Relaxed with PBEsol, the cell of Bi₂Se₃ comes out 0.2 % shorter than the measured one along both axes. Relaxed with PBE at coarse settings, it is 1.1 % too long in the layer plane and 8.4 % too long across the layers.

The measured constants come from "Unusual ²⁰⁹Bi NMR quadrupole effects in topological insulator Bi₂Se₃" (2019, arXiv:1904.07938). They held across samples with carrier concentrations from 6.7(5) × 10¹⁸ to 1.7(1) × 10¹⁹ cm⁻³. The authors estimate that about one selenium atom in a thousand is missing, so an ideal crystal is a fair model.

| quantity, as the paper describes it | measured | unit | conditions | method | source |
| --- | --- | --- | --- | --- | --- |
| a, hexagonal cell | 4.142 ± 0.001 | Å | – | powder X-ray diffraction | this paper |
| c, hexagonal cell | 28.640 ± 0.004 | Å | – | powder X-ray diffraction | this paper |

The axis c spans three Se–Bi–Se–Bi–Se layers and the weakly bound gaps between them, which makes it the harder test. PBE served as a quick first rung, expected to give bonds about 1 % too long and to bind the layers poorly, since it lacks long-range dispersion. PBEsol lacks it too, but was designed for the lattices of solids and usually gives shorter ones. Relaxations with AM05, RPBE and PBE+D3(BJ), the last of which adds dispersion, were planned but did not finish in time.

The calculations used VASP 6.6.1. In the first PBEsol run, `GGA = PS` selects the functional and `ISIF = 3` frees cell and atoms together. Spin-orbit coupling is not switched on.

The input:

```
=== INCAR ===
SYSTEM = Bi2Se3
  PREC = Accurate
  ENCUT = 600
  EDIFF = 1E-6
  ISMEAR = 0
  SIGMA = 0.03
  LREAL = .False.
  LASPH = .True.
  NELM = 80
  ALGO = Normal
  ISIF = 3
  LWAVE = .False.
  LCHARG = .False.
  GGA = PS
  IBRION = 2
  NSW = 90
  EDIFFG = -0.01
=== KPOINTS ===
Automatic mesh
0
Gamma
  8 8 8
  0 0 0
=== POSCAR ===
Bi2Se3
1.0
    2.0715000000      1.1959810826      9.5453333333
   -2.0715000000      1.1959810826      9.5453333333
    0.0000000000     -2.3919621653      9.5453333333
Bi Se
2 3
Direct
    0.4008000000      0.4008000000      0.4008000000
    0.5992000000      0.5992000000      0.5992000000
    0.0000000000      0.0000000000      0.0000000000
    0.2117000000      0.2117000000      0.2117000000
    0.7883000000      0.7883000000      0.7883000000
=== PAW datasets ===
Bi_d Se (PBE set)
```

Launched with:

```
mpirun -np 1 vasp_std > vasp.out
```

What it prints ([...] marks what is left out):

```
--- OSZICAR ---
   1 F= -.22048683E+02 E0= -.22048683E+02  d E =-.220487E+02
   2 F= -.22051760E+02 E0= -.22051759E+02  d E =-.307647E-02
   3 F= -.22052121E+02 E0= -.22052120E+02  d E =-.343836E-02
   4 F= -.22052256E+02 E0= -.22052255E+02  d E =-.134415E-03
   5 F= -.22052435E+02 E0= -.22052434E+02  d E =-.314000E-03
--- OUTCAR ---
 Subroutine INISYM returns: Found 12 space group operations
 Found     65 irreducible k-points:
[...]
  in kB        0.0703801      0.0703801     -0.0757610      0.0000000      0.0000000      0.0000000
  external PRESSURE =       0.0216664 kB  Pullay stress =       0.0000000 kB
[...]
 VOLUME and BASIS-vectors are now :
  energy-cutoff  :      600.00
  volume of cell :      140.80
      direct lattice vectors                 reciprocal lattice vectors
     2.065935499  1.192768417  9.523189200     0.242021109  0.139730952  0.035002280
    -2.065935499  1.192768417  9.523189200    -0.242021109  0.139730952  0.035002280
     0.000000000 -2.385536833  9.523189200     0.000000000 -0.279461904  0.035002280
[...]
 POSITION                                       TOTAL-FORCE (eV/Angst)
      0.00000     -0.00000     11.43609         0.000000     -0.000000      0.006456
      0.00000     -0.00000     17.13348         0.000000      0.000000     -0.006456
      0.00000     -0.00000      0.00000         0.000000      0.000000      0.000000
      0.00000     -0.00000      6.04042         0.000000      0.000000     -0.001946
      0.00000     -0.00000     22.52915         0.000000     -0.000000      0.001946
[...]
  FREE ENERGIE OF THE ION-ELECTRON SYSTEM (eV)
  free  energy   TOTEN  =       -22.0524354013 eV
  energy  without entropy=      -22.0524331646  energy(sigma->0) =      -22.05243428
[...]
 reached required accuracy - stopping structural energy minimisation
[...]
```

Time: 75 min of wall time (75 min of CPU time) on 1 MPI rank of Intel Xeon Platinum 8559C (Emerald Rapids), shared host; peak memory 1.2 GiB.

The second run restarts from that cell, so that the plane-wave basis fits the new volume, and halves the force threshold.

Input file:

```
=== INCAR ===
SYSTEM = Bi2Se3
  PREC = Accurate
  ENCUT = 600
  EDIFF = 1E-7
  ISMEAR = 0
  SIGMA = 0.03
  LREAL = .False.
  LASPH = .True.
  NELM = 80
  ALGO = Normal
  ISIF = 3
  LWAVE = .False.
  LCHARG = .False.
  GGA = PS
  IBRION = 2
  NSW = 90
  EDIFFG = -0.005
=== KPOINTS ===
Automatic mesh
0
Gamma
  8 8 8
  0 0 0
=== POSCAR ===
Bi2Se3
1.0
    2.0659354992      1.1927684166      9.5231891998
   -2.0659354992      1.1927684166      9.5231891998
    0.0000000000     -2.3855368333      9.5231891998
  Bi              Se
     2     3
Direct
     0.4002891857589822    0.4002891857589822    0.4002891857589822
     0.5997108142410178    0.5997108142410178    0.5997108142410178
     0.0000000000000000    0.0000000000000000    0.0000000000000000
     0.2114285616269133    0.2114285616269133    0.2114285616269133
     0.7885714383730866    0.7885714383730866    0.7885714383730866
=== PAW datasets ===
Bi_d Se (PBE set)
[the cell comes from an earlier relaxation]
```

Launched with:

```
mpirun -np 1 vasp_std > vasp.out
```

Printed output ([...] marks what is left out):

```
--- OSZICAR ---
   1 F= -.22052327E+02 E0= -.22052326E+02  d E =-.220523E+02
   2 F= -.22052333E+02 E0= -.22052332E+02  d E =-.668547E-05
--- OUTCAR ---
 Subroutine INISYM returns: Found 12 space group operations
 Found     65 irreducible k-points:
[...]
  in kB       -0.0187891     -0.0187891     -0.1264141      0.0000000      0.0000000      0.0000000
  external PRESSURE =      -0.0546641 kB  Pullay stress =       0.0000000 kB
[...]
 VOLUME and BASIS-vectors are now :
  energy-cutoff  :      600.00
  volume of cell :      140.85
      direct lattice vectors                 reciprocal lattice vectors
     2.066240253  1.192944366  9.523467995     0.241985413  0.139710343  0.035001255
    -2.066240253  1.192944366  9.523467995    -0.241985413  0.139710343  0.035001255
     0.000000000 -2.385888732  9.523467995     0.000000000 -0.279420686  0.035001255
[...]
 POSITION                                       TOTAL-FORCE (eV/Angst)
      0.00000     -0.00000     11.43679         0.000000     -0.000000      0.004994
      0.00000     -0.00000     17.13362         0.000000      0.000000     -0.004994
     -0.00000      0.00000      0.00000         0.000000      0.000000     -0.000000
      0.00000     -0.00000      6.04051         0.000000      0.000000     -0.001083
      0.00000     -0.00000     22.52989         0.000000     -0.000000      0.001083
[...]
  FREE ENERGIE OF THE ION-ELECTRON SYSTEM (eV)
  free  energy   TOTEN  =       -22.0523334195 eV
  energy  without entropy=      -22.0523311999  energy(sigma->0) =      -22.05233231
[...]
 reached required accuracy - stopping structural energy minimisation
[...]
```

Time: 43 min of wall time (42 min of CPU time) on 1 MPI rank of Intel Xeon Platinum 8559C (Emerald Rapids), shared host; peak memory 1.1 GiB.

In the last block of lattice vectors, a is twice 2.066240253 Å and c three times 9.523467995 Å. The relaxation began almost at the measured cell, so it could have stalled there along the soft c axis. The small final stress speaks against that; a change in c of less than 0.001 Å on restarting is weaker support, since that run began from the same cell.

| quantity | unit | measured | PBE, coarse k mesh, 300 eV: value, miss | PBEsol: value, miss |
| --- | --- | --- | --- | --- |
| lattice constant a | Å | 4.142 ± 0.001 | 4.189, +0.047 (+1.1 %) | 4.132, −0.010 (−0.2 %) |
| lattice constant c | Å | 28.640 ± 0.004 | 31.052, +2.412 (+8.4 %) | 28.570, −0.070 (−0.2 %) |

The measured cell contains zero-point motion and thermal expansion; the computed ones do not. The paper does not state the temperature of the X-ray measurement; at room temperature these effects, by sizes recalled and not computed, would lengthen a by roughly 0.1 to 0.5 % and c by 0.3 to 0.6 %. PBEsol's shortfall in a is therefore about what a correct static cell would show, while its c may be slightly too long. Spin-orbit coupling could plausibly shift either axis by a few tenths of a percent, as much as the miss itself. With no dispersion term in the functional, the good c probably owes something to compensating errors.

For PBE the same thermal allowance makes both misses worse, and spin-orbit coupling is unlikely to account for 8.4 %. Weak binding between the layers is the likely main cause: c/a rises to 7.41, against 6.91 measured. The authors, who also used PBE, likewise note that it neglects dispersion. They optimised only the volume, keeping c/a at its experimental value, and name the imperfect lattice as the most likely reason why their electric field gradient slightly exceeds experiment. The PBE cell found here suggests why fixing c/a was sensible, but does not test that explanation.

How much of the 8.4 % belongs to PBE itself remains open. That run used 300 eV, a 4×4×4 mesh and the Bi dataset, against 600 eV, 8×8×8 and Bi_d for PBEsol. Too low a cutoff usually shrinks a relaxed cell, but where the energy is so flat along c, mesh and dataset may also matter. A separate PBE relaxation at the PBEsol settings timed out while its volume had grown from 141.89 to 153.93 Å³, most of the way to the 157 Å³ of the coarse cell. That suggests PBE itself carries much of the miss, but an unfinished cell may be a trial step and does not fix its size. An LDA relaxation, also timed out, had shrunk to 137.46 Å³ from the same start. A PBE relaxation carried to its end at the PBEsol settings, then one with D3(BJ) added, would separate the numerical error from the missing dispersion.

Results with r2SCAN are not shown here.
